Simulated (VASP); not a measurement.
# LaHg2 (P-3m1) in VASP: notebook, part 2 of 2

VASP 6.6.1. The steps go on from the part before.

## (4) Single point, PBEsol (25.66 Å³/atom)

This run uses another cell than the first one, of 25.66 Å³/atom.

INCAR

```
PREC = Accurate ; ENCUT = 520
EDIFF = 1E-6 ; ISMEAR = -1
SIGMA = 0.03 ; LREAL = False
LASPH = True ; NELM = 80
ALGO = Normal ; ISIF = 2
LWAVE = False ; LCHARG = False
GGA = PS ; NBANDS = 24
```

KPOINTS

```
regular mesh
0
Gamma
  10 10 11
```

POSCAR

```
LaHg2
1.0
    4.9434129724      0.0000000000      0.0000000000
   -2.4717064862      4.2811212154      0.0000000000
    0.0000000000      0.0000000000      3.6377925510
La Hg
1 2
Direct
    0.0000000000      0.0000000000      0.0000000000
    0.3333333333      0.6666666667      0.4500000000
    0.6666666667      0.3333333333      0.5500000000
```

Command:

```sh
> cat potpaw_PBE.64/La/POTCAR potpaw_PBE.64/Hg/POTCAR > POTCAR
> mpirun -np 1 vasp_std > vasp.out
```

It took 2.3 min on 1 thread of Intel Xeon 6975P-C (Granite Rapids), shared host; peak memory 0.38 GiB.

Results (log left out):

```
Free energy            : -8.1742 eV
Pressure               : 0.1 GPa
Largest force          : 0.283 eV/Å
Band gap on the k mesh : zero (an odd number of electrons rules out a gap without spin polarisation)
```

Forces on the atoms (eV/Å):
```
La   0.000  0.000  0.000
Hg   0.000  0.000  0.283
Hg   0.000  0.000 -0.283
```

Stress tensor (GPa, compression positive):
```
 0.73  0.00  0.00
 0.00  0.73  0.00
 0.00  0.00 -1.10
```

Levels at points of the mesh, in eV from the Fermi level:
```
           k point  band 15  band 16  band 17  band 18  band 19  band 20
(0.00, 0.00, 0.00)    -6.74    -1.01    -1.01    -0.47    -0.20     1.65
(0.50, 0.00, 0.00)    -5.29    -5.10    -0.45    -0.01     1.63     1.71
```

Caveat: the PAW data sets were made with another functional, which shifts forces and pressure a little; spin-orbit coupling is left out, which moves the levels of the heavy elements.

## (5) Single point, PBEsol (zz strain of -1 %)

INCAR

```
ALGO = Normal
EDIFF = 1E-6
ENCUT = 520
GGA = PS
ISIF = 2
ISMEAR = -1
LASPH = True
LCHARG = False
LREAL = False
LWAVE = False
NBANDS = 24
NELM = 60
PREC = Accurate
SIGMA = 0.03
```

KPOINTS

```
k-points
0
Gamma
  10 10 11
```

POSCAR

```
LaHg2
1.0
    4.9600017309      0.0000000000      0.0000000000
   -2.4800008654      4.2954875017      0.0000000000
    0.0000000000      0.0000000000      3.6135000000
La Hg
1 2
Direct
    0.0000000000      0.0000000000      0.0000000000
    0.3333333333      0.6666666667      0.4500000000
    0.6666666667      0.3333333333      0.5500000000
```

Potentials or basis: VASP PAW PBE potentials, release 64 (La, Hg).

Command:

```sh
> cat potpaw_PBE.64/La/POTCAR potpaw_PBE.64/Hg/POTCAR > POTCAR
> mpirun -np 1 vasp_std > vasp.out
```

OUTCAR:

```text
EDIFF = 1E-6
   ENCUT = 520
   GGA = PS
   ISIF = 2
   ISMEAR = -1
   LASPH = True
   LREAL = False
   NELM = 60
   PREC = Accurate

 ion  position               nearest neighbor table
   1  0.000  0.000  0.000-   2 3.29   3 3.29   2 3.29   3 3.29   3 3.29   2 3.29   3 3.49   2 3.49
                             2 3.49   3 3.49   3 3.49   2 3.49
   2  0.333  0.667  0.450-   3 2.89   3 2.89   3 2.89   1 3.29   1 3.29   1 3.29   1 3.49   1 3.49
                             1 3.49
   3  0.667  0.333  0.550-   2 2.89   2 2.89   2 2.89   1 3.29   1 3.29   1 3.29   1 3.49   1 3.49
                             1 3.49

  LATTYP: Found a hexagonal cell.
 ALAT       =     4.9600017309
 C/A-ratio  =     0.7285279716

  Lattice vectors:

 A1 = (   4.9600017309,   0.0000000000,   0.0000000000)
 A2 = (  -2.4800008654,   4.2954875017,   0.0000000000)
 A3 = (   0.0000000000,   0.0000000000,   3.6135000000)

Analysis of symmetry for initial positions (statically):
=====================================================================
 Subroutine PRICEL returns:
 Original cell was already a primitive cell.

 Routine SETGRP: Setting up the symmetry group for a
 hexagonal supercell.

 Subroutine GETGRP returns: Found 12 space group operations
 (whereof 12 operations were pure point group operations)
 out of a pool of 24 trial point group operations.

The static configuration has the point symmetry D_3d.

Analysis of symmetry for dynamics (positions and initial velocities):
=====================================================================
 Subroutine PRICEL returns:
 Original cell was already a primitive cell.

 Routine SETGRP: Setting up the symmetry group for a
 hexagonal supercell.

 Subroutine GETGRP returns: Found 12 space group operations
 (whereof 12 operations were pure point group operations)
 out of a pool of 24 trial point group operations.

The dynamic configuration has the point symmetry D_3d.

 Subroutine INISYM returns: Found 12 space group operations
 (whereof 12 operations are pure point group operations),
 and found     1 'primitive' translations

----------------------------------------------------------------------------------------

                                     Primitive cell

  volume of cell :      76.9879

  direct lattice vectors                    reciprocal lattice vectors
     4.960001731  0.000000000  0.000000000     0.201612833  0.116401223  0.000000000
    -2.480000865  4.295487502  0.000000000     0.000000000  0.232802447  0.000000000
     0.000000000  0.000000000  3.613500000     0.000000000  0.000000000  0.276740003

  length of vectors
     4.960001731  4.960001731  3.613500000     0.232802447  0.232802447  0.276740003

  position of ions in fractional coordinates (direct lattice)
     0.000000000  0.000000000  0.000000000
     0.333333333  0.666666667  0.450000000
     0.666666667  0.333333333  0.550000000

  ion indices of the primitive-cell ions
   primitive index   ion index
                 1           1
                 2           2
                 3           3

----------------------------------------------------------------------------------------

 KPOINTS: k-points

Automatic generation of k-mesh.
 Grid dimensions read from file:
 generate k-points for:   10   10   11

 Generating k-lattice:

  Cartesian coordinates                     Fractional coordinates (reciprocal lattice)
     0.020161283  0.011640122  0.000000000     0.100000000 -0.000000000  0.000000000
     0.000000000  0.023280245  0.000000000     0.000000000  0.100000000  0.000000000
     0.000000000  0.000000000  0.025158182     0.000000000  0.000000000  0.090909091

  Length of vectors
     0.023280245  0.023280245  0.025158182

  Shift w.r.t. Gamma in fractional coordinates (k-lattice)
     0.000000000  0.000000000  0.000000000

 Subroutine IBZKPT returns following result:
 ===========================================

 Found    124 irreducible k-points:

 Following reciprocal coordinates:
            Coordinates               Weight
  0.000000  0.000000  0.000000      1.000000
  0.100000 -0.000000  0.000000      6.000000
  0.200000 -0.000000  0.000000      6.000000
  0.300000 -0.000000  0.000000      6.000000
  0.400000  0.000000  0.000000      6.000000
  0.500000  0.000000  0.000000      3.000000
[... 16 lines left out ...]
  0.000000  0.400000  0.090909      6.000000
  0.500000  0.000000  0.090909      6.000000
 [... further k-points ...]
   k-points           NKPTS =    124   k-points in BZ     NKDIM =    124   number of bands    NBANDS=     24
   number of dos      NEDOS =    301   number of ions     NIONS =      3
   total plane-waves  NPLWV =  44800
   dimension x,y,z NGX =    40 NGY =   40 NGZ =   28
   dimension x,y,z NGXF=    80 NGYF=   80 NGZF=   56
   ions per type =               1   2
   NGX,Y,Z   is equivalent  to a cutoff of  13.41, 13.41, 12.88 a.u.
   NGXF,Y,Z  is equivalent  to a cutoff of  26.81, 26.81, 25.76 a.u.
 SYSTEM =  unknown system
   PREC   = accura    normal or accurate (medium, high low for compatibility)
   ISTART =      0    job   : 0-new  1-cont  2-samecut
   ICHARG =      2    charge: 1-file 2-atom 10-const
   ISPIN  =      1    spin polarized calculation?
   LNONCOLLINEAR =      F non collinear calculations
   LSORBIT =      F    spin-orbit coupling
   LASPH  =      T    aspherical Exc in radial PAW
   ENCUT  =  520.0 eV  38.22 Ry    6.18 a.u.   9.22  9.22  6.72*2*pi/ulx,y,z
   NELM   =     60;   NELMIN=  2; NELMDL= -5     # of ELM steps
   EDIFF  = 0.1E-05   stopping-criterion for ELM
   LREAL  =      F    real-space projection
   EDIFFG = 0.1E-04   stopping-criterion for IOM
   NSW    =      0    number of steps for IOM
   IBRION =     -1    ionic relax: 0-MD 1-quasi-New 2-CG
   NFREE  =      0    steps in history (QN), initial steepest desc. (CG)
   ISIF   =      2    stress and relaxation
   ISYM   =      2    0-nonsym 1-usesym 2-fastsym
   POTIM  = 0.5000    time-step for ionic-motion
   TEBEG  =    0.0;   TEEND  =   0.0 temperature during run
   PSTRESS=    0.0 pullay stress
   NELECT =      35.0000    total number of electrons
   NUPDOWN=      -1.0000    fix difference up-down
   EMIN   =  10.00;   EMAX   =-10.00  energy-range for DOS
   EFERMI =   0.00;   METHOD = LEGACY
   ISMEAR =    -1;   SIGMA  =   0.03  broadening in eV -4-tet -1-fermi 0-gaus
   EFERMI_NEDOS =   21; number of points for ismear=-14 and -15
   IALGO  =     38    algorithm
   IMIX   =      4    mixing-type and parameters
     AMIX     =   0.40;   BMIX     =  1.00
     AMIX_MAG =   1.60;   BMIX_MAG =  1.00
  volume/ion in A,a.u.               =      25.66       173.18
  Fermi-wavevector in a.u.,A,eV,Ry     =   1.258800  2.378787 21.559485  1.584577
  Thomas-Fermi vector in A             =   2.392392
   LORBIT       =      0    0 simple, 1 ext, 2 COOP (PROOUT), +10 PAW based schemes
   GGA     = PS    functional components
   LHFCALC =     F    Hartree Fock is set to
   AEXX    =    0.0000 exact exchange contribution
   IVDW    =     0    specifies the selected vdW correction
   LEPSILON=     F    determine dielectric tensor
   LRPA    =     F    only Hartree local field effects (RPA)
 non-spin polarized calculation
  energy-cutoff  :      520.00
  volume of cell :       76.99
 maximum number of plane-waves:      2095
 NGX is ok and might be reduce to    40
   NGX = 19   NGY = 19   NGZ = 13

 number of electron      35.0000002 magnetization

 Free energy of the ion-electron system (eV)
  ---------------------------------------------------
  ext. energy  EPLUGINS =         0.00000000
  ---------------------------------------------------
  free energy    TOTEN  =        -8.17939583 eV

  energy without entropy =       -8.17188320  energy(sigma->0) =       -8.17563952

 E-fermi :   5.8303     XC(G=0): -10.8809

 val. band max:        5.8279545261   @ k =   0.1000   0.1000   0.4545
 cond. band min:       5.8326771184   @ k =   0.1000  -0.0000   0.2727
 fundamental gap:      0.0047225923
 Fermi energy:         5.8303073688

 k-point     1 :       0.0000    0.0000    0.0000
  band No.  band energies     occupation
      1     -27.1470      2.00000
      2     -10.8852      2.00000
      3     -10.8852      2.00000
      4     -10.3859      2.00000
      5      -2.6435      2.00000
      6      -1.8667      2.00000
[... 637 lines left out ...]
     23       7.7054      0.00000
     24       7.7735      0.00000

 [... further k-points ...]

------------------------ aborting loop because EDIFF is reached ----------------------------------------

  FORCE on cell =-STRESS in cart. coord.  units (eV):
  Direction    XX          YY          ZZ          XY          YZ          ZX
  --------------------------------------------------------------------------------------
  -------------------------------------------------------------------------------------
  Total        0.1778067      0.1778067     -0.4940618      0.0000000      0.0000000     -0.0000000
  in kB        3.7002959      3.7002959    -10.2818082      0.0000000      0.0000000     -0.0000000
  external PRESSURE =      -0.9604055 kB  Pullay stress =       0.0000000 kB

 VOLUME and BASIS-vectors are now :
 -----------------------------------------------------------------------------
  energy-cutoff  :      520.00
  volume of cell :       76.99
      direct lattice vectors                 reciprocal lattice vectors
     4.960001731  0.000000000  0.000000000     0.201612833  0.116401223  0.000000000
    -2.480000865  4.295487502  0.000000000     0.000000000  0.232802447  0.000000000
     0.000000000  0.000000000  3.613500000     0.000000000  0.000000000  0.276740003

 POSITION                                       TOTAL-FORCE (eV/Angst)
 -----------------------------------------------------------------------------------
      0.00000      0.00000      0.00000        -0.000000      0.000000      0.000000
     -0.00000      2.86366      1.62608         0.000000      0.000000      0.282792
      2.48000      1.43183      1.98742        -0.000000      0.000000     -0.282792
 -----------------------------------------------------------------------------------
    total drift:                                0.000000     -0.000000      0.000000

  FREE ENERGIE OF THE ION-ELECTRON SYSTEM (eV)
  ---------------------------------------------------
  free  energy   TOTEN  =        -8.1793958347 eV

  energy  without entropy=       -8.1718831964  energy(sigma->0) =       -8.17563952
```

It took 2.3 min on 1 thread of Intel Xeon 6975P-C (Granite Rapids), shared host; peak memory 0.39 GiB.

Results:

```yaml
Free_energy: -8.1794 eV
Pressure: -0.1 GPa
Largest_force: 0.283 eV/Å
Band_gap_on_the_k_mesh: zero (an odd number of electrons rules out a gap without spin polarisation)
```

Forces in eV/Å, atoms in the order of the input:
```
La   0.000  0.000  0.000
Hg   0.000  0.000  0.283
Hg   0.000  0.000 -0.283
```

Stress tensor (GPa, compression positive):
```
 0.37  0.00  0.00
 0.00  0.37  0.00
 0.00  0.00 -1.03
```

Caveat: the cell differs from its parent crystal (zz strain of -1 %); the PAW data sets were made with another functional, which shifts forces and pressure a little; spin-orbit coupling is left out, which moves the levels of the heavy elements.

## (6) Summary

```tsv
cell	gap on the mesh (eV)	pressure (GPa)	largest force (eV/Å)
a = 4.893, b = 4.893, c = 3.601 Å, angles 90.0, 90.0, 120.0°, 3 atoms	none	2.4	0.30
a = 4.960, b = 4.960, c = 3.577 Å, angles 90.0, 90.0, 120.0°, 3 atoms	none	0.4	0.29
a = 4.943, b = 4.943, c = 3.638 Å, angles 90.0, 90.0, 120.0°, 3 atoms	none	0.1	0.28
a = 4.960, b = 4.960, c = 3.614 Å, angles 90.0, 90.0, 120.0°, 3 atoms	none	-0.1	0.28
```

Alike in all rows: task single point; level PBEsol; potentials or basis VASP PAW PBE potentials, release 64 (La, Hg); no spin polarisation; k mesh 10 × 10 × 11; cutoff (eV) 520; smearing fermi-dirac 0.03 eV.

Caveats: the PAW data sets were made with another functional, which shifts forces and pressure a little; spin-orbit coupling is left out, which moves the levels of the heavy elements.

Total energies depend on the potentials used, so only differences within one code and one set of settings carry meaning.

The gap in the log of VASP goes by the Fermi energy; the results here count the filled bands.